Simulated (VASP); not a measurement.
# TaO2 (P4_2/mnm) in VASP: a series of runs, part 2 of 2

VASP 6.6.1. The steps go on from the part before.

**5. Single point, PBEsol (strain -0.040 along x and y, +0.080 along z)**

File INCAR:

```
SYSTEM = TaO2
ALGO = Normal
EDIFF = 1E-6
ENCUT = 520
GGA = PS
ISIF = 2
ISMEAR = 0
LASPH = .TRUE.
LCHARG = .TRUE.
LELF = .TRUE.
LREAL = .FALSE.
LVHAR = .TRUE.
LWAVE = .FALSE.
NBANDS = 32
NELM = 80
PREC = Accurate
SIGMA = 0.15
```

File KPOINTS:

```
k-points
0
G
  10 10 16
  0 0 0
```

File POSCAR:

```
TaO2
1.0
    4.7529069856      0.0000000000      0.0000000000
    0.0000000000      4.7529069856      0.0000000000
    0.0000000000      0.0000000000      3.0788900707
Ta O
2 4
Direct
    0.0000000000      0.0000000000      0.5000000000
    0.5000000000      0.5000000000      0.0000000000
    0.7134360094      0.2865639906      0.5000000000
    0.2865639906      0.7134360094      0.5000000000
    0.2134360094      0.2134360094      0.0000000000
    0.7865639906      0.7865639906      0.0000000000
```

Potentials or basis: VASP PAW PBE potentials, release 64 (Ta_pv, O).

Started as:

```sh
$ cat potpaw_PBE.64/Ta_pv/POTCAR potpaw_PBE.64/O/POTCAR > POTCAR
$ mpirun -np 1 vasp_std > vasp.out
```

OUTCAR:

```text
SYSTEM = TaO2
   EDIFF = 1E-6
   ENCUT = 520
   GGA = PS
   ISIF = 2
   ISMEAR = 0
   LASPH = .TRUE.
   LREAL = .FALSE.
   NELM = 80
   PREC = Accurate

 ion  position               nearest neighbor table
   1  0.000  0.000  0.500-   3 1.93   4 1.93   5 2.10   6 2.10   5 2.10   6 2.10
   2  0.500  0.500  0.000-   5 1.93   6 1.93   3 2.10   4 2.10   3 2.10   4 2.10
   3  0.713  0.287  0.500-   1 1.93   2 2.10   2 2.10
   4  0.287  0.713  0.500-   1 1.93   2 2.10   2 2.10
   5  0.213  0.213  0.000-   2 1.93   1 2.10   1 2.10
   6  0.787  0.787  0.000-   2 1.93   1 2.10   1 2.10

  LATTYP: Found a simple tetragonal cell.
 ALAT       =     4.7529069856
 C/A-ratio  =     0.6477909372

  Lattice vectors:

 A1 = (   4.7529069856,   0.0000000000,   0.0000000000)
 A2 = (   0.0000000000,   4.7529069856,   0.0000000000)
 A3 = (   0.0000000000,   0.0000000000,   3.0788900707)

Analysis of symmetry for initial positions (statically):
=====================================================================
 Subroutine PRICEL returns:
 Original cell was already a primitive cell.

 Routine SETGRP: Setting up the symmetry group for a
 simple tetragonal supercell.

 Subroutine GETGRP returns: Found 16 space group operations
 (whereof  8 operations were pure point group operations)
 out of a pool of 16 trial point group operations.

The static configuration has the point symmetry D_2h.
 The point group associated with its full space group is D_4h.

Analysis of symmetry for dynamics (positions and initial velocities):
=====================================================================
 Subroutine PRICEL returns:
 Original cell was already a primitive cell.

 Routine SETGRP: Setting up the symmetry group for a
 simple tetragonal supercell.

[... 132 lines left out ...]
     AMIX     =   0.40;   BMIX     =  1.00
     AMIX_MAG =   1.60;   BMIX_MAG =  1.00
  volume/ion in A,a.u.               =      11.59        78.23
  Fermi-wavevector in a.u.,A,eV,Ry     =   1.426340  2.695392 27.680329  2.034447
  Thomas-Fermi vector in A             =   2.546628
   LORBIT       =      0    0 simple, 1 ext, 2 COOP (PROOUT), +10 PAW based schemes
   GGA     = PS    functional components
   LHFCALC =     F    Hartree Fock is set to
   AEXX    =    0.0000 exact exchange contribution
   IVDW    =     0    specifies the selected vdW correction
   LEPSILON=     F    determine dielectric tensor
   LRPA    =     F    only Hartree local field effects (RPA)
 non-spin polarized calculation
 Gauss-broadening in eV      SIGMA  =   0.15
  energy-cutoff  :      520.00
  volume of cell :       69.55
 maximum number of plane-waves:      1896
 NGX is ok and might be reduce to    36
   NGX = 17   NGY = 17   NGZ = 11

 number of electron      46.0000024 magnetization

 Free energy of the ion-electron system (eV)
  ---------------------------------------------------
  ext. energy  EPLUGINS =         0.00000000
  ---------------------------------------------------
  free energy    TOTEN  =       -61.23887996 eV

  energy without entropy =      -61.20408877  energy(sigma->0) =      -61.22148436

 E-fermi :   6.1347     XC(G=0): -11.7954

 val. band max:        6.1280976550   @ k =   0.4000   0.3000   0.4375
 cond. band min:       6.1468068341   @ k =   0.5000   0.2000   0.3750
 fundamental gap:      0.0187091791
 Fermi energy:         6.1346921290

 k-point     1 :       0.0000    0.0000    0.0000
  band No.  band energies     occupation
      1     -30.7213      2.00000
      2     -30.7213      2.00000
      3     -30.2704      2.00000
      4     -30.2704      2.00000
      5     -30.2221      2.00000
      6     -30.1730      2.00000
[... 829 lines left out ...]
     31      11.6188      0.00000
     32      11.6540      0.00000

 [... further k-points ...]

------------------------ aborting loop because EDIFF is reached ----------------------------------------

  FORCE on cell =-STRESS in cart. coord.  units (eV):
  Direction    XX          YY          ZZ          XY          YZ          ZX
  --------------------------------------------------------------------------------------
  -------------------------------------------------------------------------------------
  Total        6.0518633      6.0518633     -6.7972774      0.0000000      0.0000000      0.0000000
  in kB      139.4077363    139.4077363   -156.5787289      0.0000000      0.0000000      0.0000000
  external PRESSURE =      40.7455812 kB  Pullay stress =       0.0000000 kB

 VOLUME and BASIS-vectors are now :
 -----------------------------------------------------------------------------
  energy-cutoff  :      520.00
  volume of cell :       69.55
      direct lattice vectors                 reciprocal lattice vectors
     4.752906986  0.000000000  0.000000000     0.210397553  0.000000000  0.000000000
     0.000000000  4.752906986  0.000000000     0.000000000  0.210397553  0.000000000
     0.000000000  0.000000000  3.078890071     0.000000000  0.000000000  0.324792369

 POSITION                                       TOTAL-FORCE (eV/Angst)
 -----------------------------------------------------------------------------------
      0.00000      0.00000      1.53945        -0.000000      0.000000     -0.000000
      2.37645      2.37645      0.00000        -0.000000      0.000000     -0.000000
      3.39089      1.36201      1.53945        -1.097397      1.097397     -0.000000
      1.36201      3.39089      1.53945         1.097397     -1.097397     -0.000000
      1.01444      1.01444      0.00000        -1.097397     -1.097397      0.000000
      3.73847      3.73847      0.00000         1.097397      1.097397     -0.000000
 -----------------------------------------------------------------------------------
    total drift:                                0.000000     -0.000000     -0.000000

  FREE ENERGIE OF THE ION-ELECTRON SYSTEM (eV)
  ---------------------------------------------------
  free  energy   TOTEN  =       -61.2388799580 eV

  energy  without entropy=      -61.2040887713  energy(sigma->0) =      -61.22148436
```

Wall time 12 min (1 thread of AMD EPYC, shared host); peak memory 0.38 GiB.

Results:

```yaml
Free_energy: -61.2389 eV
Pressure: 4.1 GPa
Largest_force: 1.552 eV/Å
Band_gap_on_the_k_mesh: zero (bands 23 and 24 overlap by 2.62 eV)
```

Forces in eV/Å, atoms in the order of the input:
```
Ta   0.000  0.000  0.000
Ta   0.000  0.000  0.000
O   -1.097  1.097  0.000
O    1.097 -1.097  0.000
O   -1.097 -1.097  0.000
O    1.097  1.097  0.000
```

Stress tensor (GPa, compression positive):
```
 13.94   0.00   0.00
  0.00  13.94   0.00
  0.00   0.00 -15.66
```

Levels at points of the mesh, in eV from the Fermi level:
| k point | band 20 | band 21 | band 22 | band 23 | band 24 | band 25 | band 26 | band 27 |
| --- | --- | --- | --- | --- | --- | --- | --- | --- |
| (0.00, 0.00, 0.00) | -4.34 | -4.34 | -3.69 | -1.50 | -0.89 | 0.28 | 0.77 | 0.77 |
| (0.50, 0.00, 0.00) | -5.59 | -4.37 | -4.37 | -0.48 | -0.48 | 1.88 | 1.88 | 1.91 |
| (0.50, 0.50, 0.00) | -5.00 | -4.97 | -4.97 | -1.20 | -1.20 | 0.88 | 0.88 | 2.29 |
| (0.00, 0.00, 0.50) | -6.38 | -4.81 | -4.81 | 1.42 | 1.42 | 1.58 | 1.58 | 2.26 |
| (0.50, 0.00, 0.50) | -5.60 | -4.77 | -4.77 | -0.51 | -0.51 | 2.24 | 2.24 | 2.42 |
| (0.50, 0.50, 0.50) | -5.30 | -4.26 | -4.26 | 0.90 | 0.90 | 0.96 | 0.96 | 2.41 |

Caveat: the cell differs from its parent crystal (strain -0.040 along x and y, +0.080 along z); the stress differs along the axes, from -16 to 14 GPa; the PAW data sets were made with another functional, which shifts forces and pressure a little; spin-orbit coupling is left out, which moves the levels of the heavy elements.

**6. Summary**

| cell | gap on the mesh (eV) | pressure (GPa) | largest force (eV/Å) |
| --- | --- | --- | --- |
| a = 4.753, b = 4.753, c = 2.851 Å, 6 atoms | none | 28.4 | 0.45 |
| a = 4.951, b = 4.951, c = 2.737 Å, 6 atoms | none | 13.8 | 0.58 |
| a = 4.753, b = 4.753, c = 2.965 Å, 6 atoms | none | 14.7 | 1.11 |
| a = 4.753, b = 4.753, c = 3.079 Å, 6 atoms | none | 4.1 | 1.55 |

Alike in all rows: task single point; level PBEsol; potentials or basis VASP PAW PBE potentials, release 64 (Ta_pv, O); no spin polarisation; k mesh 10 × 10 × 16; cutoff (eV) 520; smearing gaussian 0.15 eV.

Caveats: the PAW data sets were made with another functional, which shifts forces and pressure a little; spin-orbit coupling is left out, which moves the levels of the heavy elements; the stress differs along the axes, from 19 to 33 GPa (at least some runs); the stress differs along the axes, from 9 to 24 GPa (at least some runs); the stress differs along the axes, from -1 to 23 GPa (at least some runs); the stress differs along the axes, from -16 to 14 GPa (at least some runs).

Total energies depend on the potentials used, so only differences within one code and one set of settings carry meaning.

The gap in the log of VASP goes by the Fermi energy; the results here count the filled bands.